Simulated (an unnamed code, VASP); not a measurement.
# Ca3V8O24 (V_Ca hop (3.6 A)) in two plane-wave programs, part 2 of 2

One calculation is typed for both programs; each brings its own data sets. How far apart do they land? The cell is taken from a series of runs on this material, whose earlier steps may have relaxed, scaled, displaced or heated it; both programs get it as it stands.

VASP 6.6.1 and the unnamed code.

So far: Set-up; VASP: single point, HSE06.

## (3) the unnamed code: single point, HSE06

Level of this step: the unnamed code beside VASP: Kohn-Sham DFT, plane waves, HSE06 (unnamed code).

The unnamed code runs on its default PAW (the set named soft_2) files.

The same cell, functional and mesh now go to the unnamed code.

input.yaml

```yaml
crystal:
  lattice:
    - [-1.64344373, 3.61655484, 6.97519471]
    - [8.76195341, 0.0, 7.19285366]
    - [10.40539713, 3.61655484, 0.21765895]
  atoms:
    - { symbol: Ca, position: [-0.0001585, -0.00036219, -0.000125] }
    - { symbol: Ca, position: [-7.794e-05, -0.00047823, 0.50005085] }
    - { symbol: Ca, position: [0.50000824, 0.49952894, -3.42e-05] }
    - { symbol: V, position: [0.21698627, 0.44930495, 0.28193979] }
    - { symbol: V, position: [0.21628342, 0.46465568, 0.78371395] }
    - { symbol: V, position: [0.71747665, 0.96171152, 0.28250898] }
    - { symbol: V, position: [0.71794056, 0.94831115, 0.78289565] }
    - { symbol: V, position: [0.28197727, 0.05072737, 0.21704231] }
    - { symbol: V, position: [0.28240258, 0.03739918, 0.71743828] }
    - { symbol: V, position: [0.78364377, 0.53440342, 0.21625672] }
    - { symbol: V, position: [0.78292253, 0.54983518, 0.71806477] }
    - { symbol: O, position: [0.42902753, 0.18393205, 0.07684233] }
    - { symbol: O, position: [0.4247739, 0.17626058, 0.57511478] }
    - { symbol: O, position: [0.92840203, 0.65609891, 0.07147599] }
    - { symbol: O, position: [0.92319211, 0.6897869, 0.57092867] }
    - { symbol: O, position: [0.07680199, 0.30919476, 0.42897077] }
    - { symbol: O, position: [0.07148357, 0.34305233, 0.92849767] }
    - { symbol: O, position: [0.57511939, 0.82285478, 0.42489482] }
    - { symbol: O, position: [0.57083751, 0.81517784, 0.92317318] }
    - { symbol: O, position: [0.22050021, 0.63001903, 0.22266846] }
    - { symbol: O, position: [0.25595879, 0.62503969, 0.74402089] }
    - { symbol: O, position: [0.75542251, 0.12072911, 0.24456605] }
    - { symbol: O, position: [0.77728781, 0.07335174, 0.77919117] }
    - { symbol: O, position: [0.33205194, 0.40673681, 0.18503658] }
    - { symbol: O, position: [0.31262812, 0.41886459, 0.68748751] }
    - { symbol: O, position: [0.81972597, 0.92266968, 0.18012233] }
    - { symbol: O, position: [0.81475122, 0.92377944, 0.66787644] }
    - { symbol: O, position: [0.22281698, 0.92579868, 0.22043087] }
    - { symbol: O, position: [0.24449541, 0.87829652, 0.75549295] }
    - { symbol: O, position: [0.74394973, 0.37402305, 0.25595366] }
    - { symbol: O, position: [0.77927076, 0.36911297, 0.77744657] }
    - { symbol: O, position: [0.18498408, 0.07505527, 0.33212875] }
    - { symbol: O, position: [0.17996965, 0.07668835, 0.81959456] }
    - { symbol: O, position: [0.68752213, 0.57995025, 0.31271878] }
    - { symbol: O, position: [0.66790997, 0.59257026, 0.81488399] }
total_charge: -2
basis:
  ecutwfc: 420
  xc_grid: 2
hamiltonian:
  xc: hse06
kpoints:
  mp_grid: { grid: [1, 1, 1] }
scf:
  occupations: { method: fixed }
  max_iter: 60
output:
  forces: true
  eigenvalues: true
checkpoint:
  write: "../qm2.start.hse06.run"
  compress: false
  write_wavefunctions: false
  write_every: 100000
```

Command:

```sh
dft run input.yaml --threads 4 --pin off --max-ram 7536MiB --backend cpu --events-out ev --progress --plain --runs-dir out
```

Numbers of over 12 decimals in the logs are rounded to 6 here.

Output:

```text
exact exchange: scf.exx.singularity resolves to wigner_seitz, which cuts the screened interaction at the faces of the exchange supercell's Wigner-Seitz cell, so that each pair interacts once, at the shortest of its separations (the periodic images that this leaves out come, for a point-like exchange hole, to about 0.069 eV on a filled level). The cut falls within the interaction's reach, and what an exchange supercel [...]
Engine: dft, aarch64-unknown-linux-gnu
Pseudopotentials: kind: paw
Pseudopotential: Ca, paw, valence charge 10, recommended cutoff 420 eV (normal), Ca.paw
Pseudopotential: V, paw, valence charge 13, recommended cutoff 420 eV (normal), V.paw
Pseudopotential: O, paw, valence charge 6, recommended cutoff 420 eV (normal), O.paw
Functional definition: HSE06
  parameter a = 0.25
  parameter omega = 0.11/bohr
  exchange = pbe_x - a*pbe_x_sr(omega) + a*exact_x_sr(omega)
  correlation = pbe_c
davidson cushion auto → on  (no smearing: the cushion is to keep the highest requested band from converging to the state above it; pin scf.eigensolver.cushion to override)
Crystal: 35 atoms, lattice volume = 527.564 Å³
Basis set: ecut = 420 eV, 10307 PW (Γ), exchange–correlation on 108×160×150 points (8 copies of the dense FFT grid, shifted against one another)
Bands: 175, of which v1, the nominal top of the filled ones, is band 140 counted from 1 (139 counted from 0)
Symmetry: 1 space group operations
Space group: P1 (ITA 1), of the structure as read, at distance tolerance 8.1e-5 Å
k-points: 1
Non-local potential: Ca, projectors of the file, l = 0: 3, l = 1: 2, l = 2: 2
Non-local potential: V, projectors of the file, l = 0: 3, l = 1: 2, l = 2: 3, l = 3: 1
Non-local potential: O, projectors of the file, l = 0: 2, l = 1: 2, l = 2: 1
PAW form: soft (Blöchl's): semilocal exchange-correlation on the pseudo side does not see the compensation charge
PAW frozen core: Ca, regenerated for the run's functional, and the local potential with it (the file was generated under x = pbe(κ = 0.804, μ = 0.219515), c = pbe(β = 0.066725))
PAW frozen core: V, regenerated for the run's functional, and the local potential with it (the file was generated under x = pbe(κ = 0.804, μ = 0.219515), c = pbe(β = 0.066725))
PAW frozen core: O, regenerated for the run's functional, and the local potential with it (the file was generated under x = pbe(κ = 0.804, μ = 0.219515), c = pbe(β = 0.066725))
PAW one-centre angular grid: Ca, 110 points (default); XC on 64 Gauss nodes
PAW one-centre angular grid: V, 590 points (default); XC on 64 Gauss nodes
PAW one-centre angular grid: O, 110 points (default); XC on 96 Gauss nodes
Initial density: superposition of atomic densities (neutral atoms scaled as one to the charged cell's electrons: chi_scale 0, normalization atom), corrected by the library's trained network
Initial wavefunctions: pseudopotential atomic-orbital guess
Functional: x = pbe(κ = 0.804, μ = 0.219515), c = pbe(β = 0.066725), warm-up for x = pbe(κ = 0.804, μ = 0.219515) + 0.25 (exact − pbe) at short range (hse, ω = 0.207870 Å⁻¹), c = pbe(β = 0.066725); HSE06 as pw.x's `hse` composes it (authors' and Libxc's form: `xc: wpbeh`)
SCF iter   1: F=—  HF=-42388.797653 eV  |F-HF|=—  |Δ(HF+E_count)|=         —  Δρ=3.07e-2  dr2=7.99e0  ethr=1.77e-3  ⟨swp⟩=8.0  Hψ=840  notcnv=0
preconditioner: auto → none  [insulator: Δε(μ)=3.312 eV  Ē_g=11.474 eV  n_scr=128 (ndim 8)  ℏωp=23.4 eV  f_vac=0.234]
SCF iter   2: F=—  HF=-42397.591039 eV  |F-HF|=—  |Δ(HF+E_count)|=    8.79e0  Δρ=1.24e-1  dr2=1.28e2  ethr=1.77e-3  ⟨swp⟩=4.0  Hψ=568  notcnv=0  recentre
SCF iter   3: F=—  HF=-42387.891767 eV  |F-HF|=—  |Δ(HF+E_count)|=    9.70e0  Δρ=1.53e-2  dr2=2.12e0  ethr=1.77e-3  ⟨swp⟩=4.0  Hψ=557  notcnv=0
SCF iter   4: F=—  HF=-42387.630823 eV  |F-HF|=—  |Δ(HF+E_count)|=   2.61e-1  Δρ=5.65e-3  dr2=2.58e-1  ethr=7.57e-4  ⟨swp⟩=3.0  Hψ=388  notcnv=0
[...]
SCF iter   9: F=—  HF=-42372.874347 eV  |F-HF|=—  |Δ(HF+E_count)|=   9.14e-3  Δρ=9.82e-4  dr2=6.93e-3  ethr=6.57e-7  ⟨swp⟩=4.0  Hψ=490  notcnv=0
SCF iter  10: F=—  HF=-42372.873653 eV  |F-HF|=—  |Δ(HF+E_count)|=   6.94e-4  Δρ=4.83e-4  dr2=2.48e-3  ethr=6.57e-7  ⟨swp⟩=3.0  Hψ=409  notcnv=0
SCF iter  11: F=—  HF=-42372.873372 eV  |F-HF|=—  |Δ(HF+E_count)|=   2.81e-4  Δρ=1.03e-4  dr2=1.74e-4  ethr=6.57e-7  ⟨swp⟩=2.0  Hψ=385  notcnv=0
SCF iter  12: F=—  HF=-42372.873787 eV  |F-HF|=—  |Δ(HF+E_count)|=   4.15e-4  Δρ=2.53e-4  dr2=4.98e-4  ethr=2.27e-8  ⟨swp⟩=5.0  Hψ=553  notcnv=0
SCF iter  13: F=-42372.873695 eV  HF=-42372.873732 eV  |F-HF|=3.74e-5  |Δ(HF+E_count)|=   5.44e-5  Δρ=8.42e-5  dr2=4.21e-5  ethr=2.27e-8  ⟨swp⟩=5.0  Hψ=475  notcnv=0
SCF 2 stopped early in 13 iterations: F = -42372.873695 eV  dr2 = 4.21e-5
  Residual-converged pass: ⟨swp⟩=4.0  Hψ=493  notcnv=0  max |occ|·‖R‖ = 6.4e-6 eV (tolerance 6.7e-6 eV)  dr2=4.18e-5  dr2_onsite=2.91e-6  max |Δocc| = 0.0e0
hybrid outer 1: dexx = +2.094e-1 eV, tail = 4.68e-4 eV
Exchange kernel: α = 0.2500, screened, ω = 0.2079 Å⁻¹, Wigner–Seitz truncation, v(0) = 775.0422 eV·Å³, q-mesh 1×1×1, nearest image of the exchange supercell L = 7.23 Å, pair-density grid 36×50×50, without the augmentation charges, whose exchange is taken in its separable form (sized by the pseudopotential files, 45×72×45 at the most)
Frozen-core exchange: fock
SCF iter   1: F=—  HF=-42372.869638 eV  |F-HF|=—  |Δ(HF+E_count)|=         —  Δρ=7.02e-5  dr2=1.97e-5  ethr=8.36e-7  ⟨swp⟩=4.0  Hψ=422  notcnv=0
preconditioner: auto → none  [insulator: Δε(μ)=4.510 eV  Ē_g=13.361 eV  n_scr=128 (ndim 8)  ℏωp=23.4 eV  f_vac=0.229]
SCF iter   2: F=—  HF=-42372.869655 eV  |F-HF|=—  |Δ(HF+E_count)|=   1.66e-5  Δρ=8.46e-5  dr2=5.32e-5  ethr=6.51e-9  ⟨swp⟩=5.0  Hψ=548  notcnv=0
SCF iter   3: F=—  HF=-42372.869649 eV  |F-HF|=—  |Δ(HF+E_count)|=   5.45e-6  Δρ=3.54e-5  dr2=4.93e-6  ethr=6.51e-9  ⟨swp⟩=5.0  Hψ=466  notcnv=0
SCF iter   4: F=—  HF=-42372.869649 eV  |F-HF|=—  |Δ(HF+E_count)|=   5.35e-7  Δρ=1.56e-5  dr2=9.05e-7  ethr=1.70e-9  ⟨swp⟩=5.0  Hψ=425  notcnv=0
SCF iter   5: F=—  HF=-42372.869649 eV  |F-HF|=—  |Δ(HF+E_count)|=   2.77e-8  Δρ=9.39e-6  dr2=5.82e-7  ethr=3.10e-10  ⟨swp⟩=6.0  Hψ=462  notcnv=0
SCF iter   6: F=—  HF=-42372.869649 eV  |F-HF|=—  |Δ(HF+E_count)|=   8.44e-8  Δρ=3.76e-6  dr2=9.25e-8  ethr=2.00e-10  ⟨swp⟩=6.0  Hψ=447  notcnv=0
SCF iter   7: F=-42372.869648 eV  HF=-42372.869648 eV  |F-HF|=6.51e-9  |Δ(HF+E_count)|=   1.33e-8  Δρ=1.48e-6  dr2=9.04e-9  ethr=3.16e-11  ⟨swp⟩=7.0  Hψ=452  notcnv=0
SCF 3 converged in 7 iterations: F = -42372.869648 eV  dr2 = 9.04e-9
  Residual-converged pass: ⟨swp⟩=3.0  Hψ=379  notcnv=0  max |occ|·‖R‖ = 1.7e-6 eV (tolerance 1.9e-6 eV)  dr2=9.39e-9  dr2_onsite=8.18e-10  max |Δocc| = 0.0e0
  greatest PAW one-centre occupation: 1.000 electrons in one spin orbital (limit 2), on the V atom at site 5 (counted from 0), in its partial waves of l = 0
hybrid outer 2: dexx = +1.295e-5 eV, tail = 1.04e-7 eV, Δε = 2.34e-3 eV (about 3.89e-5 eV left of the loop's levels), ΔF = 3.05e-2 eV/Å (tail 2.48e-3)
Exchange kernel: α = 0.2500, screened, ω = 0.2079 Å⁻¹, Wigner–Seitz truncation, v(0) = 775.0422 eV·Å³, q-mesh 1×1×1, nearest image of the exchange supercell L = 7.23 Å, pair-density grid 36×50×50, without the augmentation charges, whose exchange is taken in its separable form (sized by the pseudopotential files, 45×72×45 at the most)
Frozen-core exchange: fock
SCF iter   1: F=—  HF=-42372.869648 eV  |F-HF|=—  |Δ(HF+E_count)|=         —  Δρ=2.61e-6  dr2=3.59e-8  ethr=1.86e-10  ⟨swp⟩=8.0  Hψ=482  notcnv=0
preconditioner: auto → none  [insulator: Δε(μ)=4.509 eV  Ē_g=13.361 eV  n_scr=128 (ndim 8)  ℏωp=23.4 eV  f_vac=0.229]
SCF iter   2: F=—  HF=-42372.869648 eV  |F-HF|=—  |Δ(HF+E_count)|=   1.01e-8  Δρ=3.27e-6  dr2=8.11e-8  ethr=1.23e-11  ⟨swp⟩=7.0  Hψ=574  notcnv=0
SCF iter   3: F=-42372.869648 eV  HF=-42372.869648 eV  |F-HF|=2.13e-9  |Δ(HF+E_count)|=   1.07e-8  Δρ=9.69e-7  dr2=2.74e-9  ethr=1.23e-11  ⟨swp⟩=7.0  Hψ=467  notcnv=0
SCF 4 converged in 3 iterations: F = -42372.869648 eV  dr2 = 2.74e-9
  Residual-converged pass: ⟨swp⟩=3.0  Hψ=375  notcnv=0  max |occ|·‖R‖ = 1.1e-6 eV (tolerance 1.2e-6 eV)  dr2=2.84e-9  dr2_onsite=3.69e-10  max |Δocc| = 0.0e0
hybrid outer 3: dexx = +7.360e-9 eV, tail = 6.25e-9 eV, Δε = 1.28e-4 eV (about 3.38e-5 eV left of the loop's levels), ΔF = 3.06e-4 eV/Å (tail 4.13e-4)
hybrid SCF converged: 3 outer / 23 inner (+8 warm-up), last move |dexx| = 7.36e-9 eV, tail = 6.25e-9 eV
Stability not checked: this state was not tested for a lower state beside it, because the functional holds exact exchange (a hybrid, or Hartree-Fock), whose exchange loop this test does not read (fock_operator; see scf.lower_state_search)
Free energy (F): -42372.869648 eV
Frozen-core exchange: fock
Harris-Foulkes:  -42372.869648 eV  (|F-HF|=2.13e-9)
Internal energy: -42372.869648 eV  (E = F + TS)
E sigma→0 (E₀):  -42372.869648 eV
Fermi energy:    1.972811 eV
--- Per-component energies (eV) ---
  E_band       = -4247.754453
  E_kinetic    = 7772.432509
  E_local      = -30198.689205  (includes V_loc(G=0)·N_el)
  E_nonlocal   = 885.049890
  E_hartree    = 12294.587486
  E_xc         = -2598.472105
  E_vxc        = -3270.722186  (∫ρ·V_xc dr)
  E_exx        = -920.927667  (= α·E_x^exact, valence–valence)
  E_paw        = -14951.596596  (= ΣΔE_a)
  E_vpaw       = -2183.206346  (= ΣTr[D̂ρ^β])
  E_aug_tail   = 0.059984  (compensation charges beyond the density's cutoff)
  E_ewald      = -14652.772057
  E_core_change = -2.541890  (= ΣΔE_core)
  E_smearing   = -0.000000  (= −TS)
  E_closure    = 0.000003  (closes the sum)
  E_deformation_potential = -25.185042  (in the stress; not in F)
  Σ components = -42372.869648   (vs F -42372.869648, Δ=0.00e0)
--- Forces (eV/Å), atoms counted from 1 ---
  atom   1  Ca    -0.00041160    -0.00011103     0.00083897
  atom   2  Ca    -0.00027949     0.00022796    -0.00011911
  atom   3  Ca     0.00076231    -0.00067573    -0.00074903
  atom   4  V     -0.24969659    -0.06702704     0.89917476
  atom   5  V     -0.77015157     0.00043963     0.63602124
  atom   6  V     -0.51916204    -0.00063392     0.64687320
  atom   7  V     -0.24973167     0.06658311     0.89919076
  atom   8  V      0.24869573    -0.06788314    -0.89974321
  atom   9  V      0.51866374     0.00012592    -0.64718116
  atom  10  V      0.77032822     0.00164636    -0.63609993
  atom  11  V      0.25000845     0.06650504    -0.89920092
  atom  12  O      0.01989485     0.05769198    -0.07634943
  atom  13  O     -0.00179313    -0.00057167    -0.13548663
  atom  14  O      0.05110089    -0.00062464    -0.12770056
  atom  15  O      0.02053307    -0.05762756    -0.07694588
  atom  16  O     -0.01924104     0.05741895     0.07692874
  atom  17  O     -0.05127717    -0.00005652     0.12762394
  atom  18  O      0.00074315     0.00060511     0.13554765
  atom  19  O     -0.02033745    -0.05691712     0.07625959
  atom  20  O     -0.58702425     0.19702895    -0.80984938
  atom  21  O     -0.41438015    -0.00004065    -0.64222747
  atom  22  O     -0.48069960     0.00002207    -0.70281246
  atom  23  O     -0.58536767    -0.19570381    -0.81114362
  atom  24  O      0.90763288    -0.03621231    -0.36807439
[...]
atom  28  O      0.58891370     0.19712477     0.80922201
  atom  29  O      0.48050328    -0.00033940     0.70324083
  atom  30  O      0.41484613    -0.00031810     0.64318778
  atom  31  O      0.58570794    -0.19737145     0.81081096
  atom  32  O     -0.90776062    -0.03577063     0.36895102
  atom  33  O     -1.00328685     0.00103507     0.33922556
  atom  34  O     -1.12447065    -0.00158892     0.25762357
  atom  35  O     -0.90876679     0.03608645     0.36597635
  max |Σ_I F_I| component: 1.90e-5 eV/Å
--- Band table (eV) ---
  k-point 0: bands = [... 136 lower, 1.7534, 1.8183, 1.8717, 1.9728, 6.4818, 6.5424, 6.5637, 6.6619, ... 31 higher]
```

The job ended after 49 s (4 threads of Arm Neoverse V2, shared host).

## (4) Differences

Known differences besides the potentials themselves: exact exchange at q = 0 is treated differently, which shows on coarse meshes; VASP keeps PBE cores, the unnamed code makes them for the functional; fixed occupations in the unnamed code, narrow Gaussian smearing in VASP; the cutoff is 420 eV in the unnamed code and 520 eV in VASP (PREC = Accurate, projectors in real space); VASP takes a coarser grid for exact exchange (PRECFOCK = Fast). Total energies have different zeros and are not compared.

The two programs side by side:

| quantity | unnamed code | VASP | difference |
| --- | --- | --- | --- |
| gap on the k mesh (eV) | 4.509 | 4.508 | +0.001 |

Forces on 8 of the 35 atoms, those with the largest forces and the largest differences (eV/Å; atoms numbered as in POSCAR):

| atom | unnamed code x, y, z | VASP x, y, z |
| --- | --- | --- |
| V5 | -0.770, 0.000, 0.636 | -0.374, -0.001, 0.452 |
| O20 | -0.587, 0.197, -0.810 | -0.434, 0.172, -0.560 |
| O25 | 1.125, 0.000, -0.257 | 0.607, 0.001, -0.138 |
| O26 | 1.003, 0.001, -0.340 | 0.683, -0.002, -0.259 |
| O28 | 0.589, 0.197, 0.809 | 0.437, 0.172, 0.559 |
| O31 | 0.586, -0.197, 0.811 | 0.434, -0.171, 0.562 |
| O33 | -1.003, 0.001, 0.339 | -0.683, 0.004, 0.258 |
| O34 | -1.124, -0.002, 0.258 | -0.607, -0.002, 0.138 |

The forces differ by 152 meV/Å r.m.s., which is 47.8 % of the r.m.s. force of 0.319 eV/Å (both taken over all components). A gap on the mesh is an upper bound, since the band edges may lie between its points. The cell carries a charge of -2 e against a uniform background, so its pressure also hangs on how the neutralising background is counted, and in a defect's cell a gap may be the spacing between its levels.

## (5) Summary of results

```yaml
r_m_s_force_difference_single_point_hse06: 48 % of the r.m.s. force
```

The r.m.s. force difference is 48 % of the r.m.s. force (single point, HSE06), beyond the 3 % picked in this series as the mark of a large difference. What causes the difference of the single point, HSE06 pair stays open here. Such differences can come from data sets, numerical settings and the points named under the comparisons, not from the functional's error against experiment.

[Lines on the potential files, build, host, timing and source positions are cut from VASP's logs without a mark.]

[Logs are printed without paths, hosts, clocks, repeated set-up lines and the standing remarks that a program may print on its own settings, such as how far it seeks lower states.]

[Hosts, paths, dates, database ids (printed as entryN), source tags and the programs' standing remarks are cut or masked in the printed files.]

[VASP runs that did not converge can be left out without a line of their own.]
